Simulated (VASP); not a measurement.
# Ti8Bi4O21 (a cell with a defect) (V_O hop (2.6 A)) in VASP: notebook

Runs on Ti8Bi4O21 (a cell with a defect) (V_O hop (2.6 A)). Level: PBEsol. Tasks: single point.

Program: VASP 6.6.1. These are calculated values, not measurements. Logs are shortened: lines on timing, memory, paths and dates and some standing lists are left out, and cuts for length are marked.

## 1. The cell of the first run

The cell holds a defect, 33 atoms: a = 7.531 Å, b = 7.575 Å, c = 7.684 Å, α = 83.25°, β = 75.82°, γ = 75.61°.

## 2. Single point, PBEsol

The input, INCAR:

```
PREC = Accurate
ENCUT = 520
EDIFF = 1E-6
ISMEAR = 0
SIGMA = 0.01
LREAL = Auto
LASPH = True
NELM = 100
ALGO = Normal
ISIF = 2
LWAVE = False
LCHARG = False
GGA = PS
NBANDS = 163
NELECT = 280.0
```

The input, KPOINTS:

```
Automatic mesh
0
Gamma
  1 1 1
  0.25 0.25 0.25
```

The input, POSCAR:

```
Ti8Bi4O21
1.0
    0.0000000000     -7.5311392700      0.0000000000
   -7.3371403500     -1.8827848200      0.0057283700
   -0.4549367900     -1.8827848200     -7.4358351200
Ti Bi O
8 4 21
Direct
    0.1952573132      0.7050783789      0.5383839215
    0.3168820337      0.2924288906      0.4602264892
    0.1831695422      0.0918162262      0.2188206478
    0.3393405727      0.8979140587      0.7771850625
    0.6894177720      0.7382545598      0.5157231571
    0.8255563438      0.2701432162      0.4485320685
    0.6691318322      0.1247478380      0.1968873898
    0.8363163473      0.9043411242      0.7777297887
    0.4102113918      0.3456032526      0.8657168884
    0.0386221972      0.6517762272      0.1489575122
    0.9437534268      0.3759225150      0.8626405124
    0.5208425015      0.6450538899      0.1389942818
    0.1285867377      0.3630140717      0.0504764715
    0.3388555754      0.6310366617      0.9566458814
    0.2260120323      0.8739453281      0.3383321879
    0.3345212596      0.1167935591      0.6548871080
    0.2836642576      0.5342717941      0.3334156773
    0.2239509348      0.4612385289      0.6669713769
    0.1065410924      0.8600533737      0.7430660741
    0.4049930469      0.1735898114      0.2204477998
    0.4373141056      0.7122472623      0.5809629129
    0.0886257892      0.2497313416      0.4345263431
    0.2728064603     -0.0021088713     -0.0032599764
    0.6570811558      0.3709199856      0.0432314418
    0.8630792340      0.6481572311      0.9508980335
    0.6857930960      0.8944021941      0.3285638973
    0.7855195885      0.1403914350      0.6639145589
    0.7951142507      0.5245614050      0.3896964166
    0.6110646365      0.8355155413      0.7587833356
    0.9130186859      0.1371163778      0.2426690728
    0.9318984828      0.7344781961      0.5652128965
    0.5820589941      0.2778281579      0.4131038647
    0.7771702593      0.0080094210     -0.0082963794
```

Potentials or basis: VASP PAW PBE potentials, release 64 (Ti_sv, Bi_d, O).

Started as:

```
$ cat potpaw_PBE.64/Ti_sv/POTCAR potpaw_PBE.64/Bi_d/POTCAR potpaw_PBE.64/O/POTCAR > POTCAR
$ mpirun -np 1 vasp_std > vasp.out
```

OUTCAR:

```text
PREC = Accurate
   ENCUT = 520
   EDIFF = 1E-6
   ISMEAR = 0
   LREAL = Auto
   LASPH = True
   NELM = 100
   ISIF = 2
   GGA = PS
   NELECT = 280.0

 ion  position               nearest neighbor table
   1  0.195  0.705  0.538-  15 1.89  31 1.90  21 1.94  19 1.96  18 1.98  17 2.03
   2  0.317  0.292  0.460-  22 1.89  16 1.89  32 1.92  17 1.96  18 2.03  20 2.03
   3  0.183  0.092  0.219-  15 1.79  23 1.83  20 1.92  30 1.94  22 2.04  13 2.30
   4  0.339  0.898  0.777-  16 1.80  23 1.84  19 1.93  29 1.96  21 2.06  14 2.31
   5  0.689  0.738  0.516-  26 1.75  28 1.88  21 1.90  31 1.95  29 1.99  10 3.35
   6  0.826  0.270  0.449-  27 1.82  30 1.87  28 1.90  32 1.90  22 1.93
   7  0.669  0.125  0.197-  33 1.81  20 1.90  26 1.90  30 1.98  32 2.02  24 2.08
   8  0.836  0.904  0.778-  33 1.81  27 1.89  19 1.93  29 1.94  31 2.07  25 2.22
   9  0.410  0.346  0.866-  13 2.23  14 2.25  18 2.28  24 2.61  16 2.75  20 2.88  11 3.47  10 3.59
                            12 3.63
  10  0.039  0.652  0.149-  25 2.25  13 2.28  14 2.36  17 2.52  28 2.55   5 3.35  11 3.51   9 3.59
                            12 3.60
  11  0.944  0.376  0.863-  25 2.14  13 2.22  24 2.27  18 2.45   9 3.47  10 3.51  12 3.64
  12  0.521  0.645  0.139-  24 2.20  14 2.21  17 2.30  25 2.63  15 2.71  10 3.60   9 3.63  11 3.64

  13  0.129  0.363  0.050-  11 2.22   9 2.23  10 2.28   3 2.30
  14  0.339  0.631  0.957-  12 2.21   9 2.25   4 2.31  10 2.36
  15  0.226  0.874  0.338-   3 1.79   1 1.89  12 2.71
  16  0.335  0.117  0.655-   4 1.80   2 1.89   9 2.75
  17  0.284  0.534  0.333-   2 1.96   1 2.03  12 2.30  10 2.52
  18  0.224  0.461  0.667-   1 1.98   2 2.03   9 2.28  11 2.45
  19  0.107  0.860  0.743-   4 1.93   8 1.93   1 1.96
  20  0.405  0.174  0.220-   7 1.90   3 1.92   2 2.03   9 2.88
  21  0.437  0.712  0.581-   5 1.90   1 1.94   4 2.06
  22  0.089  0.250  0.435-   2 1.89   6 1.93   3 2.04
  23  0.273  0.998  0.997-   3 1.83   4 1.84
  24  0.657  0.371  0.043-   7 2.08  12 2.20  11 2.27   9 2.61
  25  0.863  0.648  0.951-  11 2.14   8 2.22  10 2.25  12 2.63
  26  0.686  0.894  0.329-   5 1.75   7 1.90
  27  0.786  0.140  0.664-   6 1.82   8 1.89
  28  0.795  0.525  0.390-   5 1.88   6 1.90  10 2.55
  29  0.611  0.836  0.759-   8 1.94   4 1.96   5 1.99
  30  0.913  0.137  0.243-   6 1.87   3 1.94   7 1.98
  31  0.932  0.734  0.565-   1 1.90   5 1.95   8 2.07
  32  0.582  0.278  0.413-   6 1.90   2 1.92   7 2.02
  33  0.777  0.008  0.992-   7 1.81   8 1.81

  Warning from LATTYP: Got some problem with cell dimensions!
  Tried to take original basis but could not verify dimensions!
  LATTYP: Found a triclinic cell.
 ALAT       =     7.6839761903
 B/A-ratio  =     1.3191286023
 C/A-ratio  =     1.4844198581
 COS(alpha) =     0.0144007564
 COS(beta)  =     0.5899252638
 COS(gamma) =     0.6702526855

  Lattice vectors:

 A1 = (   0.4549367900,   1.8827848200,   7.4358351200)
[... 177 lines left out ...]
   PSTRESS=    0.0 pullay stress
   NELECT =     280.0000    total number of electrons
   NUPDOWN=      -1.0000    fix difference up-down
   EMIN   =  10.00;   EMAX   =-10.00  energy-range for DOS
   EFERMI =   0.00;   METHOD = LEGACY
   ISMEAR =     0;   SIGMA  =   0.01  broadening in eV -4-tet -1-fermi 0-gaus
   EFERMI_NEDOS =   21; number of points for ismear=-14 and -15
   IALGO  =     38    algorithm
   IMIX   =      4    mixing-type and parameters
     AMIX     =   0.40;   BMIX     =  1.00
     AMIX_MAG =   1.60;   BMIX_MAG =  1.00
  volume/ion in A,a.u.               =      12.45        84.03
  Fermi-wavevector in a.u.,A,eV,Ry     =   1.440616  2.722369 28.237176  2.075374
  Thomas-Fermi vector in A             =   2.559340
   LORBIT       =      0    0 simple, 1 ext, 2 COOP (PROOUT), +10 PAW based schemes
   GGA     = PS    functional components
   LHFCALC =     F    Hartree Fock is set to
   AEXX    =    0.0000 exact exchange contribution
   IVDW    =     0    specifies the selected vdW correction
   LEPSILON=     F    determine dielectric tensor
   LRPA    =     F    only Hartree local field effects (RPA)
 non-spin polarized calculation
 Gauss-broadening in eV      SIGMA  =   0.01
  energy-cutoff  :      520.00
  volume of cell :      410.90
 maximum number of plane-waves:     11075
 NGX is ok and might be reduce to    56
   NGX = 27   NGY = 29   NGZ = 29

 number of electron     280.0000001 magnetization

 Free energy of the ion-electron system (eV)
  ---------------------------------------------------
  ext. energy  EPLUGINS =         0.00000000
  ---------------------------------------------------
  free energy    TOTEN  =      -291.07856520 eV

  energy without entropy =     -291.07856520  energy(sigma->0) =     -291.07856520

 E-fermi :   4.6124     XC(G=0): -11.1272

 val. band max:        4.4883643615   @ k =   0.2500   0.2500   0.2500
 cond. band min:       7.3027613430   @ k =   0.2500   0.2500   0.2500
 fundamental gap:      2.8143969816
 Fermi energy:         4.6124361182

 k-point     1 :       0.2500    0.2500    0.2500
  band No.  band energies     occupation
      1     -51.4017      2.00000
      2     -51.3942      2.00000
      3     -51.3707      2.00000
      4     -51.3583      2.00000
      5     -51.2373      2.00000
      6     -51.2111      2.00000
[... 144 lines left out ...]
    151       8.1520      0.00000
    152       8.3059      0.00000
 [bands above 152 left out]

------------------------ aborting loop because EDIFF is reached ----------------------------------------

  FORCE on cell =-STRESS in cart. coord.  units (eV):
  Direction    XX          YY          ZZ          XY          YZ          ZX
  --------------------------------------------------------------------------------------
  -------------------------------------------------------------------------------------
  Total      -21.8276361    -15.2916882    -14.5712133      0.6332097     -0.0159938      2.1054998
  in kB      -85.1097443    -59.6249484    -56.8156914      2.4689947     -0.0623628      8.2097093
  external PRESSURE =     -67.1834614 kB  Pullay stress =       0.0000000 kB

 VOLUME and BASIS-vectors are now :
 -----------------------------------------------------------------------------
  energy-cutoff  :      520.00
  volume of cell :      410.90
      direct lattice vectors                 reciprocal lattice vectors
     0.000000000 -7.531139270  0.000000000     0.034097841 -0.132782035  0.031534809
    -7.337140350 -1.882784820  0.005728370    -0.136286372  0.000000000  0.008338227
    -0.454936790 -1.882784820 -7.435835120    -0.000104991  0.000000000 -0.134477462

 POSITION                                       TOTAL-FORCE (eV/Angst)
 -----------------------------------------------------------------------------------
     -5.41819     -3.81168     -3.99930         0.024040     -0.009118     -0.011169
     -2.35497     -3.80357     -3.42049        -0.016529      0.010254      0.008185
     -0.77322     -1.96434     -1.62659        -0.080791      0.013511      0.014507
     -6.94169     -5.70947     -5.77388         0.078270     -0.008442     -0.004372
     -5.65130     -7.55307     -3.83060         0.070951     -0.015839     -0.079176
     -2.18613     -7.57049     -3.33366        -0.054636     -0.014735     -0.003104
[... 25 lines left out ...]
     -2.22640     -5.68444     -3.07018        -0.015393     -0.001107     -0.017492
     -0.50993     -7.73522     -7.37410         0.006485     -0.013254     -0.006104
 -----------------------------------------------------------------------------------
    total drift:                                0.008113     -0.015086      0.022074

  FREE ENERGIE OF THE ION-ELECTRON SYSTEM (eV)
  ---------------------------------------------------
  free  energy   TOTEN  =      -291.0785651954 eV

  energy  without entropy=     -291.0785651954  energy(sigma->0) =     -291.07856520
```

stdout:

```text
POSCAR found type information on POSCAR TiBiO
 POSCAR found :  3 types and      33 ions
 scaLAPACK will be used
 -----------------------------------------------------------------------------
|                                                                             |
|                                                                             |
|     You enforced a specific xc type in the INCAR file but a different       |
|     I HOPE YOU KNOW WHAT YOU ARE DOING!                                     |
|                                                                             |
 -----------------------------------------------------------------------------

 LDA part: xc-table for (Slater+PW92), standard interpolation
 POSCAR, INCAR and KPOINTS ok, starting setup
 FFT: planning ... GRIDC
 FFT: planning ... GRID_SOFT
 FFT: planning ... GRID
 WAVECAR not read
 entering main loop
 the old and the new charge density differ
 old charge density:   282.00000 new  280.00000
    0.684E+01
```

Wall time 4.6 min (1 thread of Intel Xeon Platinum 8488C (Sapphire Rapids), shared host); peak memory 0.44 GiB.

Results:

```
Free energy   : -291.0786 eV
Largest force : 0.107 eV/Å
```

Forces on the atoms (eV/Å):
```
Ti   0.024 -0.009 -0.011
Ti  -0.017  0.010  0.008
Ti  -0.081  0.014  0.015
Ti   0.078 -0.008 -0.004
Ti   0.071 -0.016 -0.079
Ti  -0.055 -0.015 -0.003
Ti  -0.046 -0.005  0.004
Ti   0.047  0.003  0.018
Bi   0.038 -0.053  0.005
Bi  -0.020  0.001 -0.023
Bi   0.038  0.014  0.049
Bi  -0.041 -0.036 -0.014
O    0.013 -0.002 -0.032
O   -0.015  0.016  0.019
O    0.055 -0.012 -0.008
O   -0.035 -0.010 -0.006
O   -0.010  0.002  0.028
O    0.006  0.006 -0.025
O   -0.014  0.005 -0.024
O   -0.004  0.011  0.026
O    0.017  0.010  0.010
O   -0.004  0.015 -0.026
O   -0.003  0.000  0.006
O    0.010  0.008 -0.002
O   -0.040  0.016 -0.002
O   -0.040  0.004  0.075
O    0.003  0.012 -0.054
O   -0.009 -0.008  0.045
O   -0.001  0.010 -0.029
O    0.031  0.017  0.048
O    0.012  0.015  0.012
O   -0.015 -0.001 -0.017
O    0.006 -0.013 -0.006
```

Caveat: the k points lie up to 0.88 Å⁻¹ apart; the cell carries a net charge on a neutralising background, which shifts energy and pressure; the cell is charged against a uniform background, so pressure and absolute levels hang on convention; the PAW data sets were made with another functional, which shifts forces and pressure a little; spin-orbit coupling is left out, which moves the levels of the heavy elements.

(Part 1 of 3 ends here.)
